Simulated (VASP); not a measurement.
# Sn2Pt (Fm-3m) in VASP: a series of runs

The runs below take Sn2Pt through single point, relaxation of cell and atoms, with PBEsol.

Everything below comes from runs of VASP 6.6.1. Logs are shortened: lines on timing, memory, paths and dates and some standing lists are left out, and cuts for length are marked.

**1. The cell of the first run**

Symmetry: Fm-3m, No. 225, cubic system. Conventional cell: a = 6.455 Å, b = 6.455 Å, c = 6.455 Å, α = 90.00°, β = 90.00°, γ = 90.00°. Within 3.7 Å of Sn (site symmetry -43m) lie 4 Pt at 2.80 Å and 6 Sn at 3.23 Å. Pt (site symmetry m-3m) has 8 Sn at 2.80 Å within 3.7 Å.

**2. Single point, PBEsol**

The input, INCAR:

```
PREC = Accurate ; ENCUT = 520
EDIFF = 1E-6 ; ISMEAR = 0
SIGMA = 0.05 ; LREAL = False
LASPH = True ; NELM = 100
ALGO = Normal ; ISIF = 2
LWAVE = False ; LCHARG = False
GGA = PS ; NBANDS = 26
```

The input, KPOINTS:

```
regular mesh
0
Gamma
  7 7 7
```

The input, POSCAR:

```
Sn2Pt
1.0
    4.5644667140      0.0000000000      0.0000000000
    2.2822333570      3.9529441290      0.0000000000
    2.2822333570      1.3176480430      3.7268714657
Sn Pt
2 1
Direct
    0.2500000000      0.2500000000      0.2500000000
    0.7500000000      0.7500000000      0.7500000000
    0.0000000000      0.0000000000      0.0000000000
```

Potentials or basis: VASP PAW PBE potentials, release 64 (Sn_d, Pt).

On the command line:

```bash
> cat potpaw_PBE.64/Sn_d/POTCAR potpaw_PBE.64/Pt/POTCAR > POTCAR
> mpirun -np 1 vasp_std > vasp.out
```

OUTCAR:

```text
PREC = Accurate
   ENCUT = 520
   EDIFF = 1E-6
   ISMEAR = 0
   LREAL = False
   LASPH = True
   NELM = 100
   ISIF = 2
   GGA = PS

 ion  position               nearest neighbor table
   1  0.250  0.250  0.250-   3 2.80   3 2.80   3 2.80   3 2.80   2 3.23   2 3.23   2 3.23   2 3.23
                             2 3.23   2 3.23
   2  0.750  0.750  0.750-   3 2.80   3 2.80   3 2.80   3 2.80   1 3.23   1 3.23   1 3.23   1 3.23
                             1 3.23   1 3.23
   3  0.000  0.000  0.000-   2 2.80   1 2.80   1 2.80   2 2.80   2 2.80   2 2.80   1 2.80   1 2.80

  LATTYP: Found a face centered cubic cell.
 ALAT       =     6.4551307319

  Lattice vectors:

 A1 = (   4.5644667140,   0.0000000000,   0.0000000000)
 A2 = (   2.2822333570,   3.9529441290,   0.0000000000)
 A3 = (   2.2822333570,   1.3176480430,   3.7268714657)

Analysis of symmetry for initial positions (statically):
=====================================================================
 Subroutine PRICEL returns:
 Original cell was already a primitive cell.

 Routine SETGRP: Setting up the symmetry group for a
 face centered cubic supercell.

 Subroutine GETGRP returns: Found 48 space group operations
 (whereof 48 operations were pure point group operations)
 out of a pool of 48 trial point group operations.

The static configuration has the point symmetry O_h .

Analysis of symmetry for dynamics (positions and initial velocities):
=====================================================================
 Subroutine PRICEL returns:
 Original cell was already a primitive cell.

 Routine SETGRP: Setting up the symmetry group for a
 face centered cubic supercell.

 Subroutine GETGRP returns: Found 48 space group operations
 (whereof 48 operations were pure point group operations)
 out of a pool of 48 trial point group operations.

The dynamic configuration has the point symmetry O_h .

 Subroutine INISYM returns: Found 48 space group operations
 (whereof 48 operations are pure point group operations),
 and found     1 'primitive' translations

----------------------------------------------------------------------------------------

                                     Primitive cell

  volume of cell :      67.2442

  direct lattice vectors                    reciprocal lattice vectors
     4.564466714  0.000000000  0.000000000     0.219083644 -0.126488001 -0.089440523
     2.282233357  3.952944129  0.000000000     0.000000000  0.252976002 -0.089440523
     2.282233357  1.317648043  3.726871466     0.000000000  0.000000000  0.268321569

  length of vectors
     4.564466714  4.564466714  4.564466714     0.268321569  0.268321569  0.268321569

  position of ions in fractional coordinates (direct lattice)
     0.250000000  0.250000000  0.250000000
     0.750000000  0.750000000  0.750000000
     0.000000000  0.000000000  0.000000000

  ion indices of the primitive-cell ions
   primitive index   ion index
                 1           1
                 2           2
                 3           3

----------------------------------------------------------------------------------------

 KPOINTS: regular mesh

Automatic generation of k-mesh.
 Grid dimensions read from file:
 generate k-points for:    7    7    7

 Generating k-lattice:

  Cartesian coordinates                     Fractional coordinates (reciprocal lattice)
     0.031297663 -0.018069714 -0.012777218     0.142857143 -0.000000000  0.000000000
     0.000000000  0.036139429 -0.012777218     0.000000000  0.142857143  0.000000000
     0.000000000  0.000000000  0.038331653     0.000000000  0.000000000  0.142857143

  Length of vectors
     0.038331653  0.038331653  0.038331653

  Shift w.r.t. Gamma in fractional coordinates (k-lattice)
     0.000000000  0.000000000  0.000000000

 Subroutine IBZKPT returns following result:
 ===========================================

 Found     20 irreducible k-points:

 Following reciprocal coordinates:
            Coordinates               Weight
  0.000000  0.000000  0.000000      1.000000
  0.142857 -0.000000  0.000000      8.000000
  0.285714 -0.000000  0.000000      8.000000
  0.428571 -0.000000 -0.000000      8.000000
  0.142857  0.142857 -0.000000      6.000000
  0.285714  0.142857  0.000000     24.000000
[... 12 lines left out ...]
 -0.428571  0.428571  0.142857     24.000000
 -0.285714  0.428571  0.142857     24.000000
   k-points           NKPTS =     20   k-points in BZ     NKDIM =     20   number of bands    NBANDS=     26
   number of dos      NEDOS =    301   number of ions     NIONS =      3
   total plane-waves  NPLWV =  46656
   dimension x,y,z NGX =    36 NGY =   36 NGZ =   36
   dimension x,y,z NGXF=    72 NGYF=   72 NGZF=   72
   ions per type =               2   1
   NGX,Y,Z   is equivalent  to a cutoff of  13.11, 13.11, 13.11 a.u.
   NGXF,Y,Z  is equivalent  to a cutoff of  26.22, 26.22, 26.22 a.u.
 SYSTEM =  unknown system
   PREC   = accura    normal or accurate (medium, high low for compatibility)
   ISTART =      0    job   : 0-new  1-cont  2-samecut
   ICHARG =      2    charge: 1-file 2-atom 10-const
   ISPIN  =      1    spin polarized calculation?
   LNONCOLLINEAR =      F non collinear calculations
   LSORBIT =      F    spin-orbit coupling
   LASPH  =      T    aspherical Exc in radial PAW
   ENCUT  =  520.0 eV  38.22 Ry    6.18 a.u.   8.49  8.49  8.49*2*pi/ulx,y,z
   NELM   =    100;   NELMIN=  2; NELMDL= -5     # of ELM steps
   EDIFF  = 0.1E-05   stopping-criterion for ELM
   LREAL  =      F    real-space projection
   EDIFFG = 0.1E-04   stopping-criterion for IOM
   NSW    =      0    number of steps for IOM
   IBRION =     -1    ionic relax: 0-MD 1-quasi-New 2-CG
   NFREE  =      0    steps in history (QN), initial steepest desc. (CG)
   ISIF   =      2    stress and relaxation
   ISYM   =      2    0-nonsym 1-usesym 2-fastsym
   POTIM  = 0.5000    time-step for ionic-motion
   TEBEG  =    0.0;   TEEND  =   0.0 temperature during run
   PSTRESS=    0.0 pullay stress
   NELECT =      38.0000    total number of electrons
   NUPDOWN=      -1.0000    fix difference up-down
   EMIN   =  10.00;   EMAX   =-10.00  energy-range for DOS
   EFERMI =   0.00;   METHOD = LEGACY
   ISMEAR =     0;   SIGMA  =   0.05  broadening in eV -4-tet -1-fermi 0-gaus
   EFERMI_NEDOS =   21; number of points for ismear=-14 and -15
   IALGO  =     38    algorithm
   IMIX   =      4    mixing-type and parameters
     AMIX     =   0.40;   BMIX     =  1.00
     AMIX_MAG =   1.60;   BMIX_MAG =  1.00
  volume/ion in A,a.u.               =      22.41       151.26
  Fermi-wavevector in a.u.,A,eV,Ry     =   1.353477  2.557701 24.924525  1.831901
  Thomas-Fermi vector in A             =   2.480729
   LORBIT       =      0    0 simple, 1 ext, 2 COOP (PROOUT), +10 PAW based schemes
   GGA     = PS    functional components
   LHFCALC =     F    Hartree Fock is set to
   AEXX    =    0.0000 exact exchange contribution
   IVDW    =     0    specifies the selected vdW correction
   LEPSILON=     F    determine dielectric tensor
   LRPA    =     F    only Hartree local field effects (RPA)
 non-spin polarized calculation
 Gauss-broadening in eV      SIGMA  =   0.05
  energy-cutoff  :      520.00
  volume of cell :       67.24
 maximum number of plane-waves:      1837
 NGX is ok and might be reduce to    36
   NGX = 17   NGY = 17   NGZ = 17

 number of electron      38.0000011 magnetization

 Free energy of the ion-electron system (eV)
  ---------------------------------------------------
  ext. energy  EPLUGINS =         0.00000000
  ---------------------------------------------------
  free energy    TOTEN  =       -16.86720832 eV

  energy without entropy =      -16.86613437  energy(sigma->0) =      -16.86667135

 E-fermi :   9.3216     XC(G=0): -11.1933

 val. band max:        9.2520386830   @ k =  -0.2857   0.1429   0.0000
 cond. band min:       9.3443787307   @ k =   0.1429  -0.0000   0.0000
 fundamental gap:      0.0923400477
 Fermi energy:         9.3215735455

 k-point     1 :       0.0000    0.0000    0.0000
  band No.  band energies     occupation
      1     -12.5599      2.00000
      2     -12.5599      2.00000
      3     -12.4615      2.00000
      4     -12.4615      2.00000
      5     -12.4615      2.00000
      6     -12.3213      2.00000
[... 18 lines left out ...]
     25      13.2351      0.00000
     26      13.2352      0.00000

 k-point     2 :       0.1429   -0.0000    0.0000
  band No.  band energies     occupation
      1     -12.5427      2.00000
      2     -12.5427      2.00000
      3     -12.4584      2.00000
      4     -12.4542      2.00000
      5     -12.4542      2.00000
      6     -12.3277      2.00000
[... 18 lines left out ...]
     25      13.8478      0.00000
     26      13.8478      0.00000

 k-point     3 :       0.2857   -0.0000    0.0000
  band No.  band energies     occupation
      1     -12.4947      2.00000
      2     -12.4947      2.00000
      3     -12.4448      2.00000
      4     -12.4339      2.00000
      5     -12.4339      2.00000
      6     -12.3460      2.00000
[... 18 lines left out ...]
     25      15.3109      0.00000
     26      15.3109      0.00000

 k-point     4 :       0.4286   -0.0000   -0.0000
  band No.  band energies     occupation
      1     -12.4254      2.00000
      2     -12.4254      2.00000
      3     -12.4176      2.00000
      4     -12.4051      2.00000
      5     -12.4051      2.00000
      6     -12.3736      2.00000
[... 18 lines left out ...]
     25      16.8646      0.00000
     26      16.8646      0.00000
[... 380 lines left out ...]
      1     -12.4849      2.00000
      2     -12.4442      2.00000
      3     -12.4298      2.00000
      4     -12.4091      2.00000
      5     -12.3982      2.00000
      6     -12.3764      2.00000
[... 18 lines left out ...]
     25      16.1315      0.00000
     26      17.9165      0.00000

 k-point    19 :      -0.4286    0.4286    0.1429
  band No.  band energies     occupation
      1     -12.5160      2.00000
      2     -12.4704      2.00000
      3     -12.4435      2.00000
      4     -12.3995      2.00000
      5     -12.3910      2.00000
      6     -12.3807      2.00000
[... 18 lines left out ...]
     25      16.6240      0.00000
     26      18.8158      0.00000

 k-point    20 :      -0.2857    0.4286    0.1429
  band No.  band energies     occupation
      1     -12.4809      2.00000
      2     -12.4710      2.00000
      3     -12.4479      2.00000
      4     -12.4223      2.00000
      5     -12.3891      2.00000
      6     -12.3826      2.00000
[... 18 lines left out ...]
     25      16.8317      0.00000
     26      18.8029      0.00000

------------------------ aborting loop because EDIFF is reached ----------------------------------------

  FORCE on cell =-STRESS in cart. coord.  units (eV):
  Direction    XX          YY          ZZ          XY          YZ          ZX
  --------------------------------------------------------------------------------------
  -------------------------------------------------------------------------------------
  Total       -0.0271713     -0.0271713     -0.0271713      0.0000000      0.0000000     -0.0000000
  in kB       -0.6473894     -0.6473894     -0.6473894      0.0000000      0.0000000     -0.0000000
  external PRESSURE =      -0.6473894 kB  Pullay stress =       0.0000000 kB

 VOLUME and BASIS-vectors are now :
 -----------------------------------------------------------------------------
  energy-cutoff  :      520.00
  volume of cell :       67.24
      direct lattice vectors                 reciprocal lattice vectors
     4.564466714  0.000000000  0.000000000     0.219083644 -0.126488001 -0.089440523
     2.282233357  3.952944129  0.000000000     0.000000000  0.252976002 -0.089440523
     2.282233357  1.317648043  3.726871466     0.000000000  0.000000000  0.268321569

 POSITION                                       TOTAL-FORCE (eV/Angst)
 -----------------------------------------------------------------------------------
      2.28223      1.31765      0.93172        -0.000000     -0.000000      0.000000
      6.84670      3.95294      2.79515         0.000000      0.000000     -0.000000
      0.00000      0.00000      0.00000        -0.000000      0.000000      0.000000
 -----------------------------------------------------------------------------------
    total drift:                                0.000000      0.000000      0.000000

  FREE ENERGIE OF THE ION-ELECTRON SYSTEM (eV)
  ---------------------------------------------------
  free  energy   TOTEN  =       -16.8672083237 eV

  energy  without entropy=      -16.8661343700  energy(sigma->0) =      -16.86667135
```

It took 20 s on 1 thread of Intel Xeon Platinum 8488C (Sapphire Rapids), shared host; peak memory 0.21 GiB.

Results:

* Free energy: -16.8672 eV
* Pressure: -0.1 GPa
* Band gap on the k mesh: zero (bands 19 and 20 overlap by 3.45 eV)

Levels at points of the mesh, in eV from the Fermi level:
```tsv
k point	band 17	band 18	band 19	band 20	band 21	band 22
(0.00, 0.00, 0.00)	-3.04	2.31	2.31	2.31	2.63	2.63
```

Caveat: the PAW data sets were made with another functional, which shifts forces and pressure a little; spin-orbit coupling is left out, which moves the levels of the heavy elements.

**3. Relaxation of cell and atoms, PBEsol**

This run uses another cell than the first one, of 22.10 Å³/atom.

The input, INCAR:

```
SYSTEM = Sn2Pt
  PREC = Accurate
  ENCUT = 600
  EDIFF = 1E-6
  ISMEAR = 0
  SIGMA = 0.05
  LREAL = .FALSE.
  LASPH = .TRUE.
  NELM = 80
  ALGO = Normal
  ISIF = 3
  LWAVE = .FALSE.
  LCHARG = .FALSE.
  GGA = PS
  IBRION = 2
  NSW = 80
  EDIFFG = -0.03
```

The input, KPOINTS:

```
regular mesh
0
G
  7 7 7
  0 0 0
```

The input, POSCAR:

```
Sn2Pt
1.0
    4.5431610000      0.0000000000      0.0000000000
    2.2715805000      3.9344928395      0.0000000000
    2.2715805000      1.3114976132      3.7094754231
Sn Pt
2 1
Direct
    0.2500000000      0.2500000000      0.2500000000
    0.7500000000      0.7500000000      0.7500000000
    0.0000000000      0.0000000000      0.0000000000
```

Potentials or basis: VASP PAW PBE potentials, release 64 (Sn_d, Pt).

On the command line:

```bash
> cat potpaw_PBE.64/Sn_d/POTCAR potpaw_PBE.64/Pt/POTCAR > POTCAR
> mpirun -np 1 vasp_std > vasp.out
```

Wall time 46 s (1 thread of Intel Xeon Platinum 8488C (Sapphire Rapids), shared host); peak memory 0.23 GiB.

Results (log left out):

| Property | Result |
| --- | --- |
| Free energy | -16.8675 eV |
| Relaxed volume | 22.41 Å³/atom |
| Relaxed cell | a = 4.564 Å, b = 4.564 Å, c = 4.564 Å, α = 60.00°, β = 60.00°, γ = 60.00° |
| Space group after relaxing (to 0.1 Å) | Fm-3m (No. 225) |
| Energy gained by relaxing | 1.6 meV/atom |
| Ionic steps | 3 |
| Pressure after relaxing | 0.0 GPa |
| Band gap on the k mesh | zero (bands 19 and 20 overlap by 3.45 eV) |

The path:
```tsv
step	energy change (eV)	largest force (eV/Å)	pressure (GPa)	volume (Å³)
1	0.0000	0.0000	1.61	66.31
2	0.0029	0.0000	-1.92	68.47
3	-0.0047	0.0000	0.01	67.24
```

Final structure:
```xyz
3
Lattice="4.5644 0.0000 0.0000 2.2822 3.9529 0.0000 2.2822 1.3176 3.7268" Properties=species:S:1:pos:R:3 pbc="T T T"
Sn    2.2822    1.3176    0.9317
Sn    6.8466    3.9529    2.7951
Pt    0.0000    0.0000    0.0000
```

Levels at points of the mesh, in eV from the Fermi level:
| k point | band 16 | band 17 | band 18 | band 19 | band 20 | band 21 | band 22 | band 23 |
| --- | --- | --- | --- | --- | --- | --- | --- | --- |
| (0.00, 0.00, 0.00) | -3.64 | -3.04 | 2.31 | 2.31 | 2.31 | 2.63 | 2.63 | 2.63 |

Caveat: the PAW data sets were made with another functional, which shifts forces and pressure a little; spin-orbit coupling is left out, which moves the levels of the heavy elements. Zero-point motion and thermal expansion aren't in these numbers.

The gap in the log of VASP goes by the Fermi energy; the results here count the filled bands.